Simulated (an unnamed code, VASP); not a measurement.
# Cross-check of Al2O3 (liquid Al2O3 at 2363 K) between VASP and the unnamed code

Aim: how closely do two programs agree when they are given the same cell, functional and k mesh? Of the first pair: The structure shown is the start of the unnamed-code relaxation below; VASP solves that cell, so the two are compared at the walk's first step.

Program: the unnamed code. Level of theory: plane waves, with VASP 6.6.1 beside it; PBE. Results are calculated unless marked as measured.

**1. Set-up**

The cell holds 220 atoms: 88 Al and 132 O. Cell: a = 13.644 Å, b = 13.644 Å, c = 13.644 Å, α = 90.0°, β = 90.0°, γ = 90.0°. As first built, before any earlier steps moved the atoms or strained the cell (in the runner's words): 220 atoms (88 Al, 132 O) placed at random at 2.93 g/cm^3, melted at 4500 K for 20 ps at fixed volume with the Morse and Coulomb pair potential with partial charges (Pedone, Malavasi, Menziani, Cormack and Segre, J. Phys. Chem. B 110, 11780 (2006)). Snapshot at the end of a hold of 20 ps at 2363 K and fixed volume.

**2. The unnamed code: relaxation, PBE**

The unnamed code runs on its default PAW (the set named soft_2) files.

The two programs are compared at the cell with which this relaxation starts, whose forces are those of its first step.

Contents of input.yaml:

```yaml
crystal:
  lattice:
    - [13.6438, 0.0, 0.0]
    - [0.0, 13.6438, 0.0]
    - [0.0, 0.0, 13.6438]
  atoms:
    - { symbol: Al, position: [0.09562, 0.29061, 0.07516] }
    - { symbol: Al, position: [0.66768, 0.27562, 0.21043] }
    - { symbol: Al, position: [0.75453, 0.08786, 0.34498] }
    - { symbol: Al, position: [0.22474, 0.31674, 0.33586] }
    - { symbol: Al, position: [0.61301, 0.92456, 0.50813] }
    - { symbol: Al, position: [0.72161, 0.0285, 0.90387] }
    - { symbol: Al, position: [0.7338, 0.36455, 0.04202] }
    - { symbol: Al, position: [0.12013, 0.25417, 0.48806] }
    - { symbol: Al, position: [0.76795, 0.27019, 0.85211] }
    - { symbol: Al, position: [0.39395, 0.49177, 0.91394] }
    - { symbol: Al, position: [0.01424, 0.76779, 0.80116] }
    - { symbol: Al, position: [0.53689, 0.3187, 0.35096] }
    - { symbol: Al, position: [0.91968, 0.22106, 0.37278] }
    - { symbol: Al, position: [0.62772, 0.17693, 0.98348] }
    - { symbol: Al, position: [0.47071, 0.75317, 0.17586] }
    - { symbol: Al, position: [0.55108, 0.74045, 0.41222] }
    - { symbol: Al, position: [0.44439, 0.53977, 0.49537] }
    - { symbol: Al, position: [0.12362, 0.9227, 0.13157] }
    - { symbol: Al, position: [0.9192, 0.13484, 0.58036] }
    - { symbol: Al, position: [0.00115, 0.39604, 0.33399] }
    - { symbol: Al, position: [0.40245, 0.17824, 0.97485] }
    - { symbol: Al, position: [0.69076, 0.64393, 0.80392] }
    - { symbol: Al, position: [0.44617, 0.08871, 0.52528] }
    - { symbol: Al, position: [0.82151, 0.53534, 0.93492] }
    - { symbol: Al, position: [0.90923, 0.94438, 0.81943] }
    - { symbol: Al, position: [0.09171, 0.99955, 0.61077] }
    - { symbol: Al, position: [0.57028, 0.61126, 0.98265] }
    - { symbol: Al, position: [0.79165, 0.07756, 0.14151] }
    - { symbol: Al, position: [0.05449, 0.59852, 0.70211] }
    - { symbol: Al, position: [0.74581, 0.63343, 0.40018] }
[... 184 atom lines left out ...]
    - { symbol: O, position: [0.43813, 0.3274, 0.93737] }
    - { symbol: O, position: [0.676, 0.14382, 0.1472] }
    - { symbol: O, position: [0.02167, 0.98205, 0.12074] }
    - { symbol: O, position: [0.16749, 0.60723, 0.14317] }
    - { symbol: O, position: [0.08384, 0.6878, 0.30506] }
    - { symbol: O, position: [0.2434, 0.24626, 0.98164] }
kpoints:
  mp_grid: { grid: [1, 1, 1] }
hamiltonian:
  xc: pbe
scf:
  occupations: { method: gaussian, width: 0.025 }
output:
  forces: true
relax:
  f_tol: 0.05
  max_steps: 159
```

Launch:

```
dft run input.yaml --threads 4 --pin off --max-ram 8192MiB --backend cpu --events-out ev --progress --plain --runs-dir out
```

Numbers of over 12 decimals in the logs are rounded to 6 here.

Log:

```text
Engine: dft, x86_64-unknown-linux-gnu
Pseudopotentials: kind: paw
Pseudopotential: Al, paw, valence charge 3, recommended cutoff 420 eV (normal), Al.paw
Pseudopotential: O, paw, valence charge 6, recommended cutoff 420 eV (normal), O.paw
Functional definition: PBE
  parameter kappa = 0.804
  parameter beta = 0.066725
  exchange = pbe_x(kappa = kappa, mu = beta*pi^2/3)
  correlation = pbe_c(beta = beta)
Crystal: 220 atoms, lattice volume = 2539.838 Å³
Basis set: ecut = 420 eV, 49509 PW (Γ), exchange–correlation on 192×192×192 points (8 copies of the dense FFT grid, shifted against one another)
Bands: 748, of which v1, the nominal top of the filled ones, is band 528 counted from 1 (527 counted from 0)
Symmetry: 1 space group operations
Space group: P1 (ITA 1), of the structure as read, at distance tolerance 1.4e-4 Å
k-points: 1
Non-local potential: Al, projectors of the file, l = 0: 2, l = 1: 2, l = 2: 1
Non-local potential: O, projectors of the file, l = 0: 2, l = 1: 2, l = 2: 1
PAW form: soft (Blöchl's): semilocal exchange-correlation on the pseudo side does not see the compensation charge
PAW one-centre angular grid: Al, 110 points (default); XC on 64 Gauss nodes
PAW one-centre angular grid: O, 110 points (default); XC on 64 Gauss nodes
Initial density: superposition of atomic densities (neutral atoms: chi_scale 0, normalization atom), corrected by the library's trained network
Initial wavefunctions: pseudopotential atomic-orbital guess
Functional: x = pbe(κ = 0.804, μ = 0.219515), c = pbe(β = 0.066725)
SCF iter   1: F=—  HF=-122398.252878 eV  |F-HF|=—  |Δ(HF+E_count)|=         —  Δρ=3.48e-3  dr2=5.09e-1  ethr=1.77e-3  ⟨swp⟩=6.0  Hψ=3376  notcnv=0  defer=93
preconditioner: auto → Resta (q_TF=auto, 2.357 Å⁻¹)  ε∞=3.6  [insulator: Δε(μ)=1.546 eV  Ē_g=14.799 eV  σ=0.025 eV  W_gap=1.00  n_scr=586 (ndim 8)  ℏωp=23.9 eV  f_vac=0.060  D(μ)=0.00/eV (n_scr^D=0)  ε∞_Penn≈3.6]
SCF iter   2: F=—  HF=-122398.170275 eV  |F-HF|=—  |Δ(HF+E_count)|=   8.26e-2  Δρ=1.92e-3  dr2=1.25e-1  ethr=4.82e-5  ⟨swp⟩=3.0  Hψ=1294  notcnv=0  defer=211
SCF iter   3: F=—  HF=-122398.164369 eV  |F-HF|=—  |Δ(HF+E_count)|=   5.91e-3  Δρ=9.19e-4  dr2=3.65e-2  ethr=1.19e-5  ⟨swp⟩=2.0  Hψ=967  notcnv=0  defer=211
SCF iter   4: F=—  HF=-122398.159421 eV  |F-HF|=—  |Δ(HF+E_count)|=   4.95e-3  Δρ=3.10e-4  dr2=2.66e-3  ethr=3.46e-6  ⟨swp⟩=2.0  Hψ=1166  notcnv=0  defer=211
SCF iter   5: F=—  HF=-122398.159843 eV  |F-HF|=—  |Δ(HF+E_count)|=   4.22e-4  Δρ=2.29e-4  dr2=1.16e-3  ethr=2.52e-7  ⟨swp⟩=2.0  Hψ=981  notcnv=0  defer=211
SCF iter   6: F=—  HF=-122398.159785 eV  |F-HF|=—  |Δ(HF+E_count)|=   5.75e-5  Δρ=5.14e-5  dr2=7.80e-5  ethr=1.10e-7  ⟨swp⟩=2.0  Hψ=980  notcnv=0  defer=211
SCF iter   7: F=-122398.159824 eV  HF=-122398.159826 eV  |F-HF|=2.73e-6  |Δ(HF+E_count)|=   4.09e-5  Δρ=3.27e-5  dr2=2.73e-5  ethr=5.92e-9  ⟨swp⟩=4.0  Hψ=2164  notcnv=0
SCF 1 converged in 7 iterations: F = -122398.159824 eV  dr2 = 2.73e-5
  greatest PAW one-centre occupation: 0.881 electrons in one spin orbital (limit 2), on the O atom at site 203 (counted from 0), in its partial waves of l = 0
relax step   1: F+E_penalty+E_count = -122398.15982353 eV  Δ(F+E_penalty+E_count) = +0.000e0 eV  max|allowed force component| = 1.157e1 eV/Å  Δτ_max = 0.0000 Å  (7 SCF iters, dr2 threshold 6.25e-5 eV, accepted)
Initial density: handed on by an earlier stage of this run
Initial wavefunctions: those handed on with the density
iter 1 solved again at ethr=5.35e-4 eV; its pass at ethr=3.10e-3 eV (dr2=5.65e0 eV) is discarded
SCF iter   1: F=—  HF=-122437.012549 eV  |F-HF|=—  |Δ(HF+E_count)|=         —  Δρ=1.58e-2  dr2=5.68e0  ethr=5.35e-4  ⟨swp⟩=1.0  Hψ=2602  notcnv=0  defer=210
preconditioner: auto → Resta (q_TF=auto, 2.357 Å⁻¹)  ε∞=3.6  [insulator: Δε(μ)=1.991 eV  Ē_g=14.943 eV  σ=0.025 eV  W_gap=1.00  n_scr=586 (ndim 8)  ℏωp=23.9 eV  f_vac=0.062  D(μ)=0.00/eV (n_scr^D=0)  ε∞_Penn≈3.6]
SCF iter   2: F=—  HF=-122435.664611 eV  |F-HF|=—  |Δ(HF+E_count)|=    1.35e0  Δρ=7.59e-3  dr2=1.40e0  ethr=5.35e-4  ⟨swp⟩=2.0  Hψ=1071  notcnv=0  defer=210
SCF iter   3: F=—  HF=-122435.384887 eV  |F-HF|=—  |Δ(HF+E_count)|=   2.80e-1  Δρ=4.13e-3  dr2=3.61e-1  ethr=1.32e-4  ⟨swp⟩=2.0  Hψ=981  notcnv=0  defer=212
SCF iter   4: F=—  HF=-122435.312985 eV  |F-HF|=—  |Δ(HF+E_count)|=   7.19e-2  Δρ=8.79e-4  dr2=1.97e-2  ethr=3.41e-5  ⟨swp⟩=2.0  Hψ=1396  notcnv=0  defer=212
SCF iter   5: F=—  HF=-122435.316258 eV  |F-HF|=—  |Δ(HF+E_count)|=   3.27e-3  Δρ=6.25e-4  dr2=8.45e-3  ethr=1.86e-6  ⟨swp⟩=2.0  Hψ=1064  notcnv=0  defer=212
SCF iter   6: F=—  HF=-122435.315017 eV  |F-HF|=—  |Δ(HF+E_count)|=   1.24e-3  Δρ=1.32e-4  dr2=4.26e-4  ethr=8.00e-7  ⟨swp⟩=2.0  Hψ=1063  notcnv=0  defer=212
SCF iter   7: F=—  HF=-122435.315278 eV  |F-HF|=—  |Δ(HF+E_count)|=   2.61e-4  Δρ=1.01e-4  dr2=2.17e-4  ethr=4.03e-8  ⟨swp⟩=2.0  Hψ=1064  notcnv=0  defer=212
[...]
- { symbol: O, position: [0.768907, 0.910735, 0.819178] }
    - { symbol: O, position: [0.655419, 0.147203, 0.697311] }
    - { symbol: O, position: [0.208861, 0.997403, 0.843648] }
    - { symbol: O, position: [0.286455, 0.392174, 0.469810] }
    - { symbol: O, position: [0.681547, 0.741987, 0.368302] }
    - { symbol: O, position: [0.502988, 0.168675, 0.843386] }
    - { symbol: O, position: [0.019869, 0.985915, 0.791823] }
    - { symbol: O, position: [0.708028, 0.465433, 0.895259] }
    - { symbol: O, position: [0.199665, 0.251609, 0.227655] }
    - { symbol: O, position: [0.912643, 0.825118, 0.104734] }
    - { symbol: O, position: [0.491716, 0.184152, 0.024428] }
    - { symbol: O, position: [0.217654, 0.993831, 0.120333] }
    - { symbol: O, position: [0.170373, 0.402071, 0.095275] }
    - { symbol: O, position: [0.352740, 0.487762, 0.062419] }
    - { symbol: O, position: [0.836068, 0.036634, 0.226794] }
    - { symbol: O, position: [0.515996, 0.536613, 0.013290] }
    - { symbol: O, position: [0.094366, 0.071354, 0.266221] }
    - { symbol: O, position: [0.859598, 0.059863, 0.760350] }
    - { symbol: O, position: [0.318524, 0.258286, 0.601693] }
    - { symbol: O, position: [0.572921, 0.587254, 0.416410] }
    - { symbol: O, position: [0.959386, 0.901968, 0.330760] }
    - { symbol: O, position: [0.745431, 0.203732, 0.322712] }
    - { symbol: O, position: [0.437606, 0.700594, 0.926524] }
    - { symbol: O, position: [0.961780, 0.353971, 0.750986] }
[...]
- { symbol: O, position: [0.477277, 0.026600, 0.155312] }
    - { symbol: O, position: [0.447597, 0.487140, 0.256830] }
    - { symbol: O, position: [0.460815, 0.353541, 0.941502] }
    - { symbol: O, position: [0.669584, 0.131840, 0.112841] }
    - { symbol: O, position: [-0.0048761, 0.973675, 0.144872] }
    - { symbol: O, position: [0.190903, 0.607901, 0.150977] }
    - { symbol: O, position: [0.062400, 0.713684, 0.340186] }
    - { symbol: O, position: [0.270275, 0.255088, 0.971391] }
```

Wall time 5.2 min (4 threads of AMD EPYC 9R45 (Zen 5), shared host); peak memory 4.4 GiB.

**3. VASP: single point, PBE, start cell, pair 1**

The same cell, functional, mesh and smearing now go to VASP, with its own data sets.

Lines of VASP's logs that name or quote its potential files are left out.

Contents of INCAR:

```
SYSTEM = Al2O3
PREC = Accurate
ENCUT = 520
EDIFF = 1E-06
NELM = 120
ISMEAR = 0
SIGMA = 0.025
LREAL = Auto
ALGO = Normal
GGA = PE
NBANDS = 682
LORBIT = 11
LWAVE = .FALSE.
LCHARG = .FALSE.
ISIF = 2
LASPH = .TRUE.
GGA_COMPAT = .FALSE.
EFERMI = MIDGAP
```

Contents of POSCAR:

```
Al2O3
1.0
   13.6438000000      0.0000000000      0.0000000000
    0.0000000000     13.6438000000      0.0000000000
    0.0000000000      0.0000000000     13.6438000000
Al O
88 132
Direct
    0.0956185227      0.2906081883      0.0751623448
    0.6676805582      0.2756196954      0.2104325774
    0.7545331946      0.0878567554      0.3449772058
    0.2247394421      0.3167372726      0.3358595113
    0.6130110380      0.9245591404      0.5081282341
    0.7216098154      0.0284964599      0.9038684238
    0.7337985019      0.3645465340      0.0420190856
    0.1201278236      0.2541667277      0.4880605110
    0.7679532095      0.2701886571      0.8521086501
    0.3939518316      0.4917691552      0.9139389320
    0.0142409006      0.7677919641      0.8011624328
    0.5368885501      0.3187015348      0.3509579443
    0.9196778024      0.2210601152      0.3727773787
    0.6277210161      0.1769301807      0.9834796758
    0.4707119717      0.7531699380      0.1758600976
    0.5510781454      0.7404535393      0.4122165379
    0.4443923247      0.5397689793      0.4953678594
    0.1236165878      0.9226974890      0.1315689178
    0.9192013955      0.1348378018      0.5803588443
    0.0011507058      0.3960406925      0.3339905305
    0.4024465325      0.1782421320      0.9748530468
    0.6907606385      0.6439335083      0.8039182632
    0.4461733535      0.0887069585      0.5252788813
    0.8215086706      0.5353420601      0.9349228221
    0.9092334980      0.9443776660      0.8194271391
    0.0917119864      0.9995529105      0.6107682610
    0.5702810068      0.6112593266      0.9826514607
    0.7916489541      0.0775590378      0.1415074979
    0.0544936161      0.5985209399      0.7021064513
    0.7458112842      0.6334305692      0.4001817675
[... 184 atom lines left out ...]
    0.4381330714      0.3274014571      0.9373708204
    0.6759993550      0.1438235682      0.1472023923
    0.0216728477      0.9820504552      0.1207434879
    0.1674899955      0.6072281916      0.1431712573
    0.0838402791      0.6877995866      0.3050616397
    0.2433999326      0.2462583738      0.9816400123
```

Contents of KPOINTS:

```
Automatic mesh
0
Gamma
1 1 1
0 0 0
```

Potentials, in the order of the species: Al and O (PBE family, release 64).

Launch:

```
export OMP_NUM_THREADS=3
mpirun -np 1 vasp_gam
```

Log:

```text
[banner, memory and clock lines left out]
running    1 mpi-ranks, on    1 nodes
[...]
Offloading initialized ...    1 GPUs detected
[...]
LDA part: xc-table for (Slater+PW92), standard interpolation
 POSCAR, INCAR and KPOINTS ok, starting setup
[...]
entering main loop
       N       E                     dE             d eps       ncg     rms          rms(c)
DAV:   1     0.917598463735E+04    0.91760E+04   -0.61416E+05  1380   0.152E+03
DAV:   2    -0.904207047501E+03   -0.10080E+05   -0.96800E+04  1688   0.362E+02
DAV:   3    -0.175927853476E+04   -0.85507E+03   -0.84725E+03  1608   0.111E+02
DAV:   4    -0.177654930069E+04   -0.17271E+02   -0.17188E+02  1600   0.171E+01
[...]
DAV:  18    -0.151161891144E+04    0.58634E-05   -0.44165E-05  1528   0.120E-02    0.166E-02
DAV:  19    -0.151161891024E+04    0.11912E-05   -0.30361E-05  1568   0.902E-03    0.656E-03
DAV:  20    -0.151161891072E+04   -0.47804E-06   -0.91531E-06  1448   0.537E-03
   1 F= -.15116189E+04 E0= -.15116189E+04  d E =0.000000E+00
```

From OUTCAR (step 3):

```text
  FREE ENERGIE OF THE ION-ELECTRON SYSTEM (eV)
  ---------------------------------------------------
  free  energy   TOTEN  =     -1511.6189107219 eV

  energy  without entropy=    -1511.6189107219  energy(sigma->0) =    -1511.61891072

[... 1 further part left out ...]
```

The run ends at a pressure of 8.38 GPa, with forces up to 13 eV/Å.

**4. Differences**

Known differences besides the potentials themselves: the cutoff is 420 eV in the unnamed code and 520 eV in VASP (PREC = Accurate, projectors in real space). Total energies have different zeros and are not compared.

Forces on 8 of the 220 atoms, those with the largest forces and the largest differences (eV/Å; atoms numbered as in POSCAR):

```
atom          unnamed x, y, z             VASP x, y, z
 Al9     4.760, -3.573, 7.237     4.816, -3.650, 7.334
Al61     9.236, -5.142, 1.386     9.339, -5.217, 1.406
Al70  -0.089, -11.567, -5.725  -0.187, -11.697, -5.858
Al85    -7.681, 3.022, -3.452    -7.790, 3.028, -3.493
O109   -0.708, -4.871, -2.139   -0.727, -5.018, -2.200
O112     6.410, -2.856, 4.260     6.524, -2.886, 4.336
O129    -3.363, -8.986, 2.233    -3.461, -9.157, 2.276
O152    -2.549, 4.988, -6.994    -2.589, 5.082, -7.111
```

The forces differ by 39 meV/Å r.m.s., which is 1.6 % of the r.m.s. force of 2.449 eV/Å (both taken over all components).

**5. The unnamed code: relaxation, PBE**

This run makes the geometry at which the two programs are then compared.

The structure compared here is the end of the unnamed-code relaxation.

This is the run of step 2 again, met here at its other cell.

**6. VASP: single point, PBE, relaxed atoms in a fixed cell, pair 2**

The same cell, functional, mesh and smearing now go to VASP, with its own data sets.

INCAR is that of step 3.

Contents of POSCAR:

```
Al2O3
1.0
   13.6438000000      0.0000000000      0.0000000000
    0.0000000000     13.6438000000      0.0000000000
    0.0000000000      0.0000000000     13.6438000000
Al O
88 132
Direct
    0.0794800000      0.3076400000      0.1014700000
    0.6674300000      0.2908400000      0.2372700000
    0.7563200000      0.0718200000      0.3350300000
    0.2051900000      0.3251600000      0.3383700000
    0.6237000000      0.9528300000      0.5032100000
    0.7185000000      0.9652600000      0.9357300000
    0.7205100000      0.3713400000      0.0401700000
    0.0939500000      0.2816200000      0.4863500000
    0.7745500000      0.2278400000      0.8840400000
    0.4150500000      0.4832700000      0.9416300000
    0.0157800000      0.7862200000      0.8039900000
    0.5017000000      0.3048000000      0.3566200000
    0.8781700000      0.2230300000      0.3850100000
    0.6112900000      0.1317300000      0.9886300000
    0.5164700000      0.7198000000      0.1862200000
    0.5559900000      0.7448900000      0.4063000000
    0.4787900000      0.5323300000      0.4873400000
    0.1156700000      0.9152100000      0.1268900000
    0.9521500000      0.1206500000      0.5475000000
    0.9902300000      0.4138700000      0.3187300000
    0.3840800000      0.1780700000      0.9290900000
    0.6835800000      0.6363400000      0.7629100000
    0.4730900000      0.1000600000      0.5172100000
    0.8017200000      0.5435400000      0.9440800000
    0.8972600000      0.9363800000      0.7842700000
    0.1245600000      0.0408300000      0.5989500000
    0.5515400000      0.6509200000      0.9663200000
    0.7947200000      0.0840900000      0.1082800000
    0.0690500000      0.6121100000      0.6890300000
    0.7553200000      0.6330600000      0.3849000000
[... 184 atom lines left out ...]
    0.4608200000      0.3535400000      0.9415000000
    0.6695800000      0.1318400000      0.1128400000
    0.9951200000      0.9736800000      0.1448700000
    0.1909000000      0.6079000000      0.1509800000
    0.0624000000      0.7136800000      0.3401900000
    0.2702800000      0.2550900000      0.9713900000
```

KPOINTS is that of step 3.

Log:

```text
[... set-up lines as in an earlier step ...]
 entering main loop
       N       E                     dE             d eps       ncg     rms          rms(c)
DAV:   1     0.915906672638E+04    0.91591E+04   -0.61242E+05  1380   0.152E+03
DAV:   2    -0.958918920648E+03   -0.10118E+05   -0.97348E+04  1686   0.361E+02
DAV:   3    -0.181752540197E+04   -0.85861E+03   -0.85169E+03  1608   0.110E+02
DAV:   4    -0.183491627852E+04   -0.17391E+02   -0.17311E+02  1600   0.172E+01
[...]
DAV:  17    -0.160155305173E+04    0.51872E-05   -0.87540E-05  1640   0.163E-02    0.202E-02
DAV:  18    -0.160155305020E+04    0.15266E-05   -0.56799E-05  1552   0.119E-02    0.987E-03
DAV:  19    -0.160155305005E+04    0.15102E-06   -0.87587E-06  1544   0.545E-03
   1 F= -.16015531E+04 E0= -.16015531E+04  d E =0.000000E+00
```

Parts of OUTCAR (step 6):

```text
  FREE ENERGIE OF THE ION-ELECTRON SYSTEM (eV)
  ---------------------------------------------------
  free  energy   TOTEN  =     -1601.5530500502 eV

  energy  without entropy=    -1601.5530500502  energy(sigma->0) =    -1601.55305005

[... 1 part as in an earlier step ...]
```

The run ends at a pressure of -1.53 GPa, with forces up to 0.056 eV/Å.

**7. Comparison**

Both answers:

```
              quantity  unnamed  VASP  difference
gap on the k mesh (eV)   3.087  3.071      +0.016
```

The largest component of a force difference here is 47 meV/Å. A gap on the mesh is an upper bound, since the band edges may lie between its points.

**8. Results**

```yaml
r_m_s_force_difference_single_point_pbe_start_cell_pair_1: 1.6 % of the r.m.s. force
difference_in_gap_on_the_k_mesh_single_point_pbe_relaxed_atoms_in_a_fixed_cell_pair_2: 0.016 eV
r_m_s_force_difference_single_point_pbe_relaxed_atoms_in_a_fixed_cell_pair_2: 9.5 meV/Å
```

In words: The r.m.s. force difference is 9.5 meV/Å (single point, PBE, relaxed atoms in a fixed cell, pair 2), within the 12 meV/Å picked in this series as the mark of a large difference. How closely two codes agree says nothing of how well the functional describes the real material.

[Lines on the potential files, build, host, timing and source positions are cut from VASP's logs without a mark.]

[Logs are printed without paths, hosts, clocks, repeated set-up lines and the standing remarks that a program may print on its own settings, such as how far it seeks lower states.]

[Hosts, paths, dates, database ids (printed as entryN), source tags and the programs' standing remarks are cut or masked in the printed files.]

[VASP runs that did not converge can be left out without a line of their own.]
